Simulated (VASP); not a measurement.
# LiPb (P4/mmm) in VASP: a series of runs

Runs on LiPb. Level: r2SCAN. Tasks: single point.

Everything below comes from runs of VASP 6.6.1. Logs are shortened: lines on timing, memory, paths and dates and some standing lists are left out, and cuts for length are marked.

## 1. The cell of the first run

It takes space group P4/mmm (No. 123, tetragonal). Conventional cell: a = 3.314 Å, b = 3.314 Å, c = 3.977 Å, α = 90.00°, β = 90.00°, γ = 90.00°. Within 4.0 Å of Li (site symmetry 4/mmm) lie 8 Pb at 3.07 Å and 6 Li at 3.31 to 3.98 Å. Pb (site symmetry 4/mmm) has 8 Li at 3.07 Å and 6 Pb at 3.31 to 3.98 Å within 4.0 Å.

## 2. Single point, r2SCAN

Contents of POSCAR:

```
LiPb
1.0
    3.3143288937      0.0000000000      0.0000000000
    0.0000000000      3.3143288937      0.0000000000
    0.0000000000      0.0000000000      3.9771946725
Li Pb
1 1
Direct
    0.5000000000      0.5000000000      0.5000000000
    0.0000000000      0.0000000000      0.0000000000
```

Contents of INCAR.step1:

```
PREC = Accurate
ENCUT = 520
ISMEAR = 0
SIGMA = 0.15
LREAL = False
LASPH = True
NELM = 60
NBANDS = 16
GGA = PE
ALGO = Normal
EDIFF = 1E-4
LWAVE = True
LCHARG = False
```

Contents of INCAR.step2:

```
PREC = Accurate
ENCUT = 520
EDIFF = 1E-6
ISMEAR = 0
SIGMA = 0.15
LREAL = False
LASPH = True
NELM = 60
ALGO = Normal
ISIF = 2
LWAVE = False
LCHARG = True
METAGGA = R2SCAN
LMIXTAU = True
LELF = True
LVHAR = True
NBANDS = 16
ISTART = 1
```

Contents of KPOINTS:

```
Automatic mesh
0
Gamma
  16 16 16
```

Potentials or basis: VASP PAW PBE potentials, release 64 (Li_sv, Pb_d).

On the command line:

```console
$ cat potpaw_PBE.64/Li_sv/POTCAR potpaw_PBE.64/Pb_d/POTCAR > POTCAR
$ cp INCAR.step1 INCAR
$ mpirun -np 1 vasp_std > vasp.out
$ cp INCAR.step2 INCAR
$ mpirun -np 1 vasp_std > vasp.out
```

OUTCAR:

```text
PREC = Accurate
   ENCUT = 520
   EDIFF = 1E-6
   ISMEAR = 0
   LREAL = False
   LASPH = True
   NELM = 60
   ISIF = 2
   METAGGA = R2SCAN
   ISTART = 1

 ion  position               nearest neighbor table
   1  0.500  0.500  0.500-   2 3.07   2 3.07   2 3.07   2 3.07   2 3.07   2 3.07   2 3.07   2 3.07

   2  0.000  0.000  0.000-   1 3.07   1 3.07   1 3.07   1 3.07   1 3.07   1 3.07   1 3.07   1 3.07

  LATTYP: Found a simple tetragonal cell.
 ALAT       =     3.3143288937
 C/A-ratio  =     1.2000000000

  Lattice vectors:

 A1 = (   3.3143288937,   0.0000000000,   0.0000000000)
 A2 = (   0.0000000000,   3.3143288937,   0.0000000000)
 A3 = (   0.0000000000,   0.0000000000,   3.9771946725)

Analysis of symmetry for initial positions (statically):
=====================================================================
 Subroutine PRICEL returns:
 Original cell was already a primitive cell.

 Routine SETGRP: Setting up the symmetry group for a
 simple tetragonal supercell.

 Subroutine GETGRP returns: Found 16 space group operations
 (whereof 16 operations were pure point group operations)
 out of a pool of 16 trial point group operations.

The static configuration has the point symmetry D_4h.

Analysis of symmetry for dynamics (positions and initial velocities):
=====================================================================
 Subroutine PRICEL returns:
 Original cell was already a primitive cell.

 Routine SETGRP: Setting up the symmetry group for a
 simple tetragonal supercell.

 Subroutine GETGRP returns: Found 16 space group operations
 (whereof 16 operations were pure point group operations)
 out of a pool of 16 trial point group operations.

The dynamic configuration has the point symmetry D_4h.

 Subroutine INISYM returns: Found 16 space group operations
 (whereof 16 operations are pure point group operations),
 and found     1 'primitive' translations

----------------------------------------------------------------------------------------

                                     Primitive cell

  volume of cell :      43.6886

  direct lattice vectors                    reciprocal lattice vectors
     3.314328894  0.000000000  0.000000000     0.301720207  0.000000000  0.000000000
     0.000000000  3.314328894  0.000000000     0.000000000  0.301720207  0.000000000
     0.000000000  0.000000000  3.977194673     0.000000000  0.000000000  0.251433506

  length of vectors
     3.314328894  3.314328894  3.977194673     0.301720207  0.301720207  0.251433506

  position of ions in fractional coordinates (direct lattice)
     0.500000000  0.500000000  0.500000000
     0.000000000  0.000000000  0.000000000

  ion indices of the primitive-cell ions
   primitive index   ion index
                 1           1
                 2           2

----------------------------------------------------------------------------------------

 KPOINTS: Automatic mesh

Automatic generation of k-mesh.
 Grid dimensions read from file:
 generate k-points for:   16   16   16

 Generating k-lattice:

  Cartesian coordinates                     Fractional coordinates (reciprocal lattice)
     0.018857513  0.000000000  0.000000000     0.062500000  0.000000000  0.000000000
     0.000000000  0.018857513  0.000000000     0.000000000  0.062500000  0.000000000
     0.000000000  0.000000000  0.015714594     0.000000000  0.000000000  0.062500000

  Length of vectors
     0.018857513  0.018857513  0.015714594

  Shift w.r.t. Gamma in fractional coordinates (k-lattice)
     0.000000000  0.000000000  0.000000000

 Subroutine IBZKPT returns following result:
 ===========================================

 Found    405 irreducible k-points:

 Following reciprocal coordinates:
            Coordinates               Weight
  0.000000  0.000000  0.000000      1.000000
  0.062500  0.000000  0.000000      4.000000
  0.125000  0.000000  0.000000      4.000000
  0.187500  0.000000  0.000000      4.000000
  0.250000  0.000000  0.000000      4.000000
  0.312500  0.000000  0.000000      4.000000
[... 16 lines left out ...]
  0.437500  0.125000  0.000000      8.000000
  0.500000  0.125000  0.000000      4.000000
 [... further k-points ...]
   k-points           NKPTS =    405   k-points in BZ     NKDIM =    405   number of bands    NBANDS=     16
   number of dos      NEDOS =    301   number of ions     NIONS =      2
   total plane-waves  NPLWV =  23520
   dimension x,y,z NGX =    28 NGY =   28 NGZ =   30
   dimension x,y,z NGXF=    56 NGYF=   56 NGZF=   60
   ions per type =               1   1
   NGX,Y,Z   is equivalent  to a cutoff of  14.04, 14.04, 12.54 a.u.
   NGXF,Y,Z  is equivalent  to a cutoff of  28.09, 28.09, 25.08 a.u.
 SYSTEM =  unknown system
   PREC   = accura    normal or accurate (medium, high low for compatibility)
   ISTART =      1    job   : 0-new  1-cont  2-samecut
   ICHARG =      0    charge: 1-file 2-atom 10-const
   ISPIN  =      1    spin polarized calculation?
   LNONCOLLINEAR =      F non collinear calculations
   LSORBIT =      F    spin-orbit coupling
   LASPH  =      T    aspherical Exc in radial PAW
   ENCUT  =  520.0 eV  38.22 Ry    6.18 a.u.   6.16  6.16  7.39*2*pi/ulx,y,z
   NELM   =     60;   NELMIN=  2; NELMDL=  0     # of ELM steps
   EDIFF  = 0.1E-05   stopping-criterion for ELM
   LREAL  =      F    real-space projection
   EDIFFG = 0.1E-04   stopping-criterion for IOM
   NSW    =      0    number of steps for IOM
   IBRION =     -1    ionic relax: 0-MD 1-quasi-New 2-CG
   NFREE  =      0    steps in history (QN), initial steepest desc. (CG)
   ISIF   =      2    stress and relaxation
   ISYM   =      2    0-nonsym 1-usesym 2-fastsym
   POTIM  = 0.5000    time-step for ionic-motion
   TEBEG  =    0.0;   TEEND  =   0.0 temperature during run
   PSTRESS=    0.0 pullay stress
   NELECT =      17.0000    total number of electrons
   NUPDOWN=      -1.0000    fix difference up-down
   EMIN   =  10.00;   EMAX   =-10.00  energy-range for DOS
   EFERMI =   0.00;   METHOD = LEGACY
   ISMEAR =     0;   SIGMA  =   0.15  broadening in eV -4-tet -1-fermi 0-gaus
   EFERMI_NEDOS =   21; number of points for ismear=-14 and -15
   IALGO  =     38    algorithm
   IMIX   =      4    mixing-type and parameters
     AMIX     =   0.40;   BMIX     =  1.00
     AMIX_MAG =   1.60;   BMIX_MAG =  1.00
  volume/ion in A,a.u.               =      21.84       147.41
  Fermi-wavevector in a.u.,A,eV,Ry     =   1.195185  2.258572 19.435475  1.428467
  Thomas-Fermi vector in A             =   2.331157
   LORBIT       =      0    0 simple, 1 ext, 2 COOP (PROOUT), +10 PAW based schemes
   METAGGA = R2SCAN    functional components
   LHFCALC =     F    Hartree Fock is set to
   AEXX    =    0.0000 exact exchange contribution
   IVDW    =     0    specifies the selected vdW correction
   LEPSILON=     F    determine dielectric tensor
   LRPA    =     F    only Hartree local field effects (RPA)
 non-spin polarized calculation
 Gauss-broadening in eV      SIGMA  =   0.15
  energy-cutoff  :      520.00
  volume of cell :       43.69
 maximum number of plane-waves:      1200
 NGX is ok and might be reduce to    28
   NGX = 13   NGY = 13   NGZ = 15

 number of electron      16.9999996 magnetization

 Free energy of the ion-electron system (eV)
  ---------------------------------------------------
  ext. energy  EPLUGINS =         0.00000000
  ---------------------------------------------------
  free energy    TOTEN  =       -59.29078432 eV

  energy without entropy =      -59.28251778  energy(sigma->0) =      -59.28665105

 E-fermi :   5.6073     XC(G=0): -10.2386

 val. band max:        5.5875799036   @ k =   0.2500   0.0000   0.3750
 cond. band min:       5.6090460037   @ k =   0.0625   0.0000   0.0000
 fundamental gap:      0.0214661001
 Fermi energy:         5.6072711500

 k-point     1 :       0.0000    0.0000    0.0000
  band No.  band energies     occupation
      1     -42.8362      2.00000
      2     -12.0344      2.00000
      3     -11.8450      2.00000
      4     -11.5973      2.00000
      5     -11.5973      2.00000
      6     -11.5460      2.00000
[... 8 lines left out ...]
     15      19.5185      0.00000
     16      19.5185      0.00000

 k-point     2 :       0.0625    0.0000    0.0000
  band No.  band energies     occupation
      1     -42.8361      2.00000
      2     -12.0232      2.00000
      3     -11.8392      2.00000
      4     -11.6041      2.00000
      5     -11.5968      2.00000
      6     -11.5515      2.00000
[... 8 lines left out ...]
     15      19.1602      0.00000
     16      19.5262      0.00000

 k-point     3 :       0.1250    0.0000    0.0000
  band No.  band energies     occupation
      1     -42.8358      2.00000
      2     -11.9945      2.00000
      3     -11.8198      2.00000
      4     -11.6231      2.00000
      5     -11.5951      2.00000
      6     -11.5672      2.00000
[... 8 lines left out ...]
     15      18.3958      0.00000
     16      19.4934      0.00000

 k-point     4 :       0.1875    0.0000    0.0000
  band No.  band energies     occupation
      1     -42.8353      2.00000
      2     -11.9608      2.00000
      3     -11.7818      2.00000
      4     -11.6514      2.00000
      5     -11.5927      2.00000
      6     -11.5906      2.00000
[... 8 lines left out ...]
     15      18.3571      0.00000
     16      19.2171      0.00000
[... 324 lines left out ...]
 k-point    22 :       0.3750    0.1250    0.0000
  band No.  band energies     occupation
      1     -42.8336      2.00000
      2     -11.8415      2.00000
      3     -11.7413      2.00000
      4     -11.6969      2.00000
      5     -11.6087      2.00000
      6     -11.5939      2.00000
[... 8 lines left out ...]
     15      17.8111      0.00000
     16      19.9017      0.00000

 k-point    23 :       0.4375    0.1250    0.0000
  band No.  band energies     occupation
      1     -42.8333      2.00000
      2     -11.8359      2.00000
      3     -11.7594      2.00000
      4     -11.7130      2.00000
      5     -11.6069      2.00000
      6     -11.5525      2.00000
[... 8 lines left out ...]
     15      18.2782      0.00000
     16      19.5135      0.00000

 k-point    24 :       0.5000    0.1250    0.0000
  band No.  band energies     occupation
      1     -42.8332      2.00000
      2     -11.8341      2.00000
      3     -11.7658      2.00000
      4     -11.7187      2.00000
      5     -11.6062      2.00000
      6     -11.5378      2.00000
[... 8 lines left out ...]
     15      18.6265      0.00000
     16      19.1660      0.00000

 [... further k-points ...]

------------------------ aborting loop because EDIFF is reached ----------------------------------------

  FORCE on cell =-STRESS in cart. coord.  units (eV):
  Direction    XX          YY          ZZ          XY          YZ          ZX
  --------------------------------------------------------------------------------------
  -------------------------------------------------------------------------------------
  Total        0.4523868      0.4523868      0.0410426      0.0000000      0.0000000      0.0000000
  in kB       16.5902322     16.5902322      1.5051412      0.0000000      0.0000000      0.0000000
  external PRESSURE =      11.5618685 kB  Pullay stress =       0.0000000 kB

 VOLUME and BASIS-vectors are now :
 -----------------------------------------------------------------------------
  energy-cutoff  :      520.00
  volume of cell :       43.69
      direct lattice vectors                 reciprocal lattice vectors
     3.314328894  0.000000000  0.000000000     0.301720207  0.000000000  0.000000000
     0.000000000  3.314328894  0.000000000     0.000000000  0.301720207  0.000000000
     0.000000000  0.000000000  3.977194673     0.000000000  0.000000000  0.251433506

 POSITION                                       TOTAL-FORCE (eV/Angst)
 -----------------------------------------------------------------------------------
      1.65716      1.65716      1.98860         0.000000      0.000000      0.000000
      0.00000      0.00000      0.00000         0.000000      0.000000      0.000000
 -----------------------------------------------------------------------------------
    total drift:                                0.000000      0.000000     -0.000000

  FREE ENERGIE OF THE ION-ELECTRON SYSTEM (eV)
  ---------------------------------------------------
  free  energy   TOTEN  =       -59.2907843211 eV

  energy  without entropy=      -59.2825177780  energy(sigma->0) =      -59.28665105
```

Wall time 7.8 min (1 thread of AMD EPYC 9R45 (Zen 5), shared host); peak memory 0.35 GiB.

Results:

```yaml
Free_energy: -59.2908 eV
Band_gap_on_the_k_mesh: zero (an odd number of electrons rules out a gap without spin polarisation)
```

Caveat: the cutoff is under 1.25 times the usual one of these potentials, so pressure, stress and relaxed cells hold a basis-set (Pulay) error; the PAW data sets were made with another functional, which shifts forces and pressure a little; spin-orbit coupling is left out, which moves the levels of the heavy elements.

## 3. Single point, r2SCAN

Contents of POSCAR:

```
LiPb
1.0
    3.8261132213      0.0000000000      0.0000000000
    0.0000000000      3.8261132213      0.0000000000
    0.0000000000      0.0000000000      2.9843683126
Li Pb
1 1
Direct
    0.5000000000      0.5000000000      0.5000000000
    0.0000000000      0.0000000000      0.0000000000
```

Contents of INCAR.step1:

```
  PREC = Accurate
  ENCUT = 520
  ISMEAR = 0
  SIGMA = 0.15
  LREAL = False
  LASPH = True
  NELM = 100
  NBANDS = 16
  GGA = PE
  ALGO = Normal
  EDIFF = 1E-4
  LWAVE = True
  LCHARG = False
```

Contents of INCAR.step2:

```
  PREC = Accurate
  ENCUT = 520
  EDIFF = 1E-6
  ISMEAR = 0
  SIGMA = 0.15
  LREAL = False
  LASPH = True
  NELM = 100
  ALGO = Normal
  ISIF = 2
  LWAVE = False
  LCHARG = False
  METAGGA = R2SCAN
  LMIXTAU = True
  NBANDS = 16
  ISTART = 1
```

Contents of KPOINTS:

```
regular mesh
0
Gamma
  16 16 16
```

Potentials or basis: VASP PAW PBE potentials, release 64 (Li_sv, Pb_d).

On the command line:

```console
$ cat potpaw_PBE.64/Li_sv/POTCAR potpaw_PBE.64/Pb_d/POTCAR > POTCAR
$ cp INCAR.step1 INCAR
$ mpirun -np 1 vasp_std > vasp.out
$ cp INCAR.step2 INCAR
$ mpirun -np 1 vasp_std > vasp.out
```

Wall time 6.4 min (1 thread of AMD EPYC 9R45 (Zen 5), shared host); peak memory 0.34 GiB.

Results (log left out):

| Property | Result |
| --- | --- |
| Free energy | -59.1085 eV |
| Band gap on the k mesh | zero (an odd number of electrons rules out a gap without spin polarisation) |

Levels at points of the mesh, in eV from the Fermi level:
| k point | band 7 | band 8 | band 9 | band 10 | band 11 | band 12 |
| --- | --- | --- | --- | --- | --- | --- |
| (0.00, 0.00, 0.00) | -11.42 | 0.53 | 0.53 | 4.18 | 5.32 | 7.26 |
| (0.50, 0.00, 0.00) | -10.37 | -4.44 | 2.28 | 5.41 | 5.97 | 7.78 |
| (0.50, 0.50, 0.00) | -9.19 | -3.60 | -3.60 | 1.79 | 10.61 | 12.94 |
| (0.00, 0.00, 0.50) | -7.79 | -4.21 | 4.47 | 4.47 | 5.23 | 7.54 |
| (0.50, 0.00, 0.50) | -6.49 | -3.43 | -1.93 | 3.39 | 5.95 | 8.14 |
| (0.50, 0.50, 0.50) | -5.35 | -2.17 | 0.17 | 0.17 | 2.53 | 3.37 |

Caveat: the cutoff is under 1.25 times the usual one of these potentials, so pressure, stress and relaxed cells hold a basis-set (Pulay) error; the PAW data sets were made with another functional, which shifts forces and pressure a little; spin-orbit coupling is left out, which moves the levels of the heavy elements.

[end of part 1 of 2]

The gap in the log of VASP goes by the Fermi energy; the results here count the filled bands.